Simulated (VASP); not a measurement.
# Si (P-6m2) in VASP: further runs, part 2 of 2

VASP 6.6.1.

## Step 5: Single point, LDA

This run uses another cell than the first one, of 20.86 Å³/atom, 1.086 times its volume.

The input, INCAR:

```
PREC     = Accurate       # precision mode
ENCUT    = 520            # plane-wave cutoff, eV
EDIFF    = 1E-7           # SCF threshold, eV
ISMEAR   = 0              # smearing method
SIGMA    = 0.03           # smearing width, eV
LREAL    = F              # projectors in reciprocal space
LASPH    = T              # aspherical terms in the spheres
NELM     = 80             # most SCF steps
ALGO     = Normal         # electronic algorithm
ISIF     = 2              # what is computed and relaxed
LWAVE    = F              # write WAVECAR
LCHARG   = T              # write CHGCAR
GGA      = CA             # functional
LELF     = T              # ELF
LVHAR    = T            
NBANDS   = 26             # bands
```

The input, KPOINTS:

```
Automatic mesh
0
Gamma
  10 10 3
```

The input, POSCAR:

```
Si
1.0
   -3.8019754850      0.0000000000      0.0000000000
   -1.9009877425     -3.2926073546      0.0000000000
    0.0000000000      0.0000000000     13.3282403681
Si
8
Direct
    0.3333333333      0.3333333333      0.6195734733
    0.3333333333      0.3333333333      0.1477092204
    0.6666666667      0.6666666667      0.8555055998
    0.6666666667      0.6666666667      0.3836413468
    0.3333333333      0.3333333333      0.7960192855
    0.3333333333      0.3333333333      0.3241550325
    0.6666666667      0.6666666667      0.0882229061
    0.6666666667      0.6666666667      0.5600871590
```

Potentials or basis: VASP PAW LDA potentials, release 64 (Si).

Command:

```bash
$ cat potpaw_LDA.64/Si/POTCAR > POTCAR
$ mpirun -np 1 vasp_std > vasp.out
```

OUTCAR:

```text
PREC = Accurate
   ENCUT = 520
   EDIFF = 1E-7
   ISMEAR = 0
   LREAL = F
   LASPH = T
   NELM = 80
   ISIF = 2
   GGA = CA

 ion  position               nearest neighbor table
   1  0.333  0.333  0.620-   8 2.33   8 2.33   8 2.33   5 2.35
   2  0.333  0.333  0.148-   7 2.33   7 2.33   7 2.33   6 2.35
   3  0.667  0.667  0.856-   5 2.33   5 2.33   5 2.33   7 3.10
   4  0.667  0.667  0.384-   6 2.33   6 2.33   6 2.33   8 2.35
   5  0.333  0.333  0.796-   3 2.33   3 2.33   3 2.33   1 2.35
   6  0.333  0.333  0.324-   4 2.33   4 2.33   4 2.33   2 2.35
   7  0.667  0.667  0.088-   2 2.33   2 2.33   2 2.33   3 3.10
   8  0.667  0.667  0.560-   1 2.33   1 2.33   1 2.33   4 2.35

  LATTYP: Found a hexagonal cell.
 ALAT       =     3.8019754850
 C/A-ratio  =     3.5056092341

  Lattice vectors:

 A1 = (   1.9009877425,   3.2926073546,   0.0000000000)
 A2 = (  -3.8019754850,   0.0000000000,   0.0000000000)
 A3 = (   0.0000000000,   0.0000000000,  13.3282403681)

Analysis of symmetry for initial positions (statically):
=====================================================================
 Subroutine PRICEL returns:
 Original cell was already a primitive cell.

 Routine SETGRP: Setting up the symmetry group for a
 hexagonal supercell.

 Subroutine GETGRP returns: Found 12 space group operations
 (whereof  6 operations were pure point group operations)
 out of a pool of 24 trial point group operations.

The static configuration has the point symmetry C_3v.
 The point group associated with its full space group is D_3h.

Analysis of symmetry for dynamics (positions and initial velocities):
=====================================================================
 Subroutine PRICEL returns:
 Original cell was already a primitive cell.

 Routine SETGRP: Setting up the symmetry group for a
 hexagonal supercell.

 Subroutine GETGRP returns: Found 12 space group operations
 (whereof  6 operations were pure point group operations)
 out of a pool of 24 trial point group operations.

The dynamic configuration has the point symmetry C_3v.
 The point group associated with its full space group is D_3h.

 Subroutine INISYM returns: Found 12 space group operations
 (whereof  6 operations are pure point group operations),
 and found     1 'primitive' translations

----------------------------------------------------------------------------------------

                                     Primitive cell

  volume of cell :     166.8484

  direct lattice vectors                    reciprocal lattice vectors
    -3.801975485  0.000000000  0.000000000    -0.263021159  0.151855337  0.000000000
    -1.900987742 -3.292607355  0.000000000     0.000000000 -0.303710674  0.000000000
     0.000000000  0.000000000 13.328240368     0.000000000  0.000000000  0.075028659

  length of vectors
     3.801975485  3.801975485 13.328240368     0.303710674  0.303710674  0.075028659

  position of ions in fractional coordinates (direct lattice)
     0.333333333  0.333333333  0.619573473
     0.333333333  0.333333333  0.147709220
     0.666666667  0.666666667  0.855505600
     0.666666667  0.666666667  0.383641347
     0.333333333  0.333333333  0.796019286
     0.333333333  0.333333333  0.324155033
     0.666666667  0.666666667  0.088222906
[... 46 lines left out ...]
  0.500000  0.000000  0.000000      3.000000
[... 16 lines left out ...]
  0.400000  0.100000  0.333333     24.000000
  0.500000  0.100000  0.333333     24.000000
 [... further k-points ...]
   k-points           NKPTS =     28   k-points in BZ     NKDIM =     28   number of bands    NBANDS=     26
   number of dos      NEDOS =    301   number of ions     NIONS =      8
   total plane-waves  NPLWV =  78400
   dimension x,y,z NGX =    28 NGY =   28 NGZ =  100
   dimension x,y,z NGXF=    56 NGYF=   56 NGZF=  200
   ions per type =               8
   NGX,Y,Z   is equivalent  to a cutoff of  12.24, 12.24, 12.47 a.u.
   NGXF,Y,Z  is equivalent  to a cutoff of  24.49, 24.49, 24.95 a.u.
 SYSTEM =  unknown system
   PREC   = accura    normal or accurate (medium, high low for compatibility)
   ISTART =      0    job   : 0-new  1-cont  2-samecut
   ICHARG =      2    charge: 1-file 2-atom 10-const
   ISPIN  =      1    spin polarized calculation?
   LNONCOLLINEAR =      F non collinear calculations
   LSORBIT =      F    spin-orbit coupling
   LASPH  =      T    aspherical Exc in radial PAW
   ENCUT  =  520.0 eV  38.22 Ry    6.18 a.u.   7.07  7.07 24.78*2*pi/ulx,y,z
   NELM   =     80;   NELMIN=  2; NELMDL= -5     # of ELM steps
   EDIFF  = 0.1E-06   stopping-criterion for ELM
   LREAL  =      F    real-space projection
   EDIFFG = 0.1E-05   stopping-criterion for IOM
   NSW    =      0    number of steps for IOM
   IBRION =     -1    ionic relax: 0-MD 1-quasi-New 2-CG
   NFREE  =      0    steps in history (QN), initial steepest desc. (CG)
   ISIF   =      2    stress and relaxation
   ISYM   =      2    0-nonsym 1-usesym 2-fastsym
   POTIM  = 0.5000    time-step for ionic-motion
   TEBEG  =    0.0;   TEEND  =   0.0 temperature during run
   PSTRESS=    0.0 pullay stress
   NELECT =      32.0000    total number of electrons
   NUPDOWN=      -1.0000    fix difference up-down
   EMIN   =  10.00;   EMAX   =-10.00  energy-range for DOS
   EFERMI =   0.00;   METHOD = LEGACY
   ISMEAR =     0;   SIGMA  =   0.03  broadening in eV -4-tet -1-fermi 0-gaus
   EFERMI_NEDOS =   21; number of points for ismear=-14 and -15
   IALGO  =     38    algorithm
   IMIX   =      4    mixing-type and parameters
     AMIX     =   0.40;   BMIX     =  1.00
     AMIX_MAG =   1.60;   BMIX_MAG =  1.00
  volume/ion in A,a.u.               =      20.86       140.74
  Fermi-wavevector in a.u.,A,eV,Ry     =   0.944099  1.784088 12.127181  0.891323
  Thomas-Fermi vector in A             =   2.071871
   LORBIT       =      0    0 simple, 1 ext, 2 COOP (PROOUT), +10 PAW based schemes
   GGA     = CA    functional components
   LHFCALC =     F    Hartree Fock is set to
   AEXX    =    0.0000 exact exchange contribution
   IVDW    =     0    specifies the selected vdW correction
   LEPSILON=     F    determine dielectric tensor
   LRPA    =     F    only Hartree local field effects (RPA)
 non-spin polarized calculation
 Gauss-broadening in eV      SIGMA  =   0.03
  energy-cutoff  :      520.00
  volume of cell :      166.85
 maximum number of plane-waves:      4518
   NGX = 15   NGY = 15   NGZ = 49

 number of electron      31.9999999 magnetization

 Free energy of the ion-electron system (eV)
  ---------------------------------------------------
  ext. energy  EPLUGINS =         0.00000000
  ---------------------------------------------------
  free energy    TOTEN  =       -46.55697380 eV

  energy without entropy =      -46.55697380  energy(sigma->0) =      -46.55697380

 E-fermi :   5.6497     XC(G=0):  -9.4246

 val. band max:        5.4827181784   @ k =   0.0000   0.0000   0.0000
 cond. band min:       5.8146845153   @ k =   0.4000  -0.0000   0.3333
 fundamental gap:      0.3319663369
 Fermi energy:         5.6497498920

 k-point     1 :       0.0000    0.0000    0.0000
  band No.  band energies     occupation
      1      -6.6329      2.00000
      2      -6.0442      2.00000
      3      -5.5038      2.00000
      4      -4.5838      2.00000
      5      -1.3259      2.00000
      6       0.8867      2.00000
[... 685 lines left out ...]
     25       9.4540      0.00000
     26       9.7210      0.00000

 [... further k-points ...]

------------------------ aborting loop because EDIFF is reached ----------------------------------------

  FORCE on cell =-STRESS in cart. coord.  units (eV):
  Direction    XX          YY          ZZ          XY          YZ          ZX
  --------------------------------------------------------------------------------------
  -------------------------------------------------------------------------------------
  Total       -0.0439381     -0.0439381     -5.7253991      0.0000000      0.0000000     -0.0000000
  in kB       -0.4219197     -0.4219197    -54.9786759      0.0000000      0.0000000     -0.0000000
  external PRESSURE =     -18.6075051 kB  Pullay stress =       0.0000000 kB

 VOLUME and BASIS-vectors are now :
 -----------------------------------------------------------------------------
  energy-cutoff  :      520.00
  volume of cell :      166.85
      direct lattice vectors                 reciprocal lattice vectors
    -3.801975485  0.000000000  0.000000000    -0.263021159  0.151855337  0.000000000
    -1.900987742 -3.292607355  0.000000000     0.000000000 -0.303710674  0.000000000
     0.000000000  0.000000000 13.328240368     0.000000000  0.000000000  0.075028659

 POSITION                                       TOTAL-FORCE (eV/Angst)
 -----------------------------------------------------------------------------------
     -1.90099     -1.09754      8.25782         0.000000     -0.000000     -0.068708
     -1.90099     -1.09754      1.96870        -0.000000      0.000000     -0.465622
     -3.80198     -2.19507     11.40238        -0.000000     -0.000000      1.316221
     -3.80198     -2.19507      5.11326         0.000000      0.000000     -0.018723
     -1.90099     -1.09754     10.60954        -0.000000      0.000000      0.465622
     -1.90099     -1.09754      4.32042         0.000000      0.000000      0.068708
     -3.80198     -2.19507      1.17586        -0.000000     -0.000000     -1.316221
     -3.80198     -2.19507      7.46498         0.000000      0.000000      0.018723
 -----------------------------------------------------------------------------------
    total drift:                               -0.000000     -0.000000      0.000001

  FREE ENERGIE OF THE ION-ELECTRON SYSTEM (eV)
  ---------------------------------------------------
  free  energy   TOTEN  =       -46.5569737963 eV

  energy  without entropy=      -46.5569737963  energy(sigma->0) =      -46.55697380
```

Run time: 47 s. Hardware: 1 thread of Intel Xeon 6975P-C (Granite Rapids), shared host; peak memory 0.25 GiB.

Results:

```
Free energy            : -46.5570 eV
Pressure               : -1.9 GPa
Largest force          : 1.316 eV/Å
Band gap on the k mesh : 0.33 eV, indirect (least direct gap 1.06 eV)
```

Forces in eV/Å, atoms in the order of the input:
```
Si   0.000  0.000 -0.069
Si   0.000  0.000 -0.466
Si   0.000  0.000  1.316
Si   0.000  0.000 -0.019
Si   0.000  0.000  0.466
Si   0.000  0.000  0.069
Si   0.000  0.000 -1.316
Si   0.000  0.000  0.019
```

Caveat: forces of over 1 eV/Å act on the atoms, so gaps and moduli don't describe the material at rest.

## Step 6: Summary

| cell | gap on the mesh (eV) | pressure (GPa) | largest force (eV/Å) |
| --- | --- | --- | --- |
| a = 3.802, b = 3.802, c = 12.278 Å, angles 90.0, 90.0, 60.0°, 8 atoms | - | 3.8 | 4.52 |
| a = 3.802, b = 3.802, c = 12.828 Å, angles 90.0, 90.0, 60.0°, 8 atoms | 0.39 | -1.2 | 1.17 |
| a = 3.802, b = 3.802, c = 13.078 Å, angles 90.0, 90.0, 60.0°, 8 atoms | 0.43 | -1.8 | 1.42 |
| a = 3.802, b = 3.802, c = 13.328 Å, angles 90.0, 90.0, 60.0°, 8 atoms | 0.33 | -1.9 | 1.32 |

Alike in all rows: task single point; level LDA; potentials or basis VASP PAW LDA potentials, release 64 (Si); no spin polarisation; k mesh 10 × 10 × 3; cutoff (eV) 520; smearing gaussian 0.03 eV.

Caveats: forces of over 1 eV/Å act on the atoms, so gaps and moduli don't describe the material at rest.

Total energies depend on the potentials used, so only differences within one code and one set of settings carry meaning.
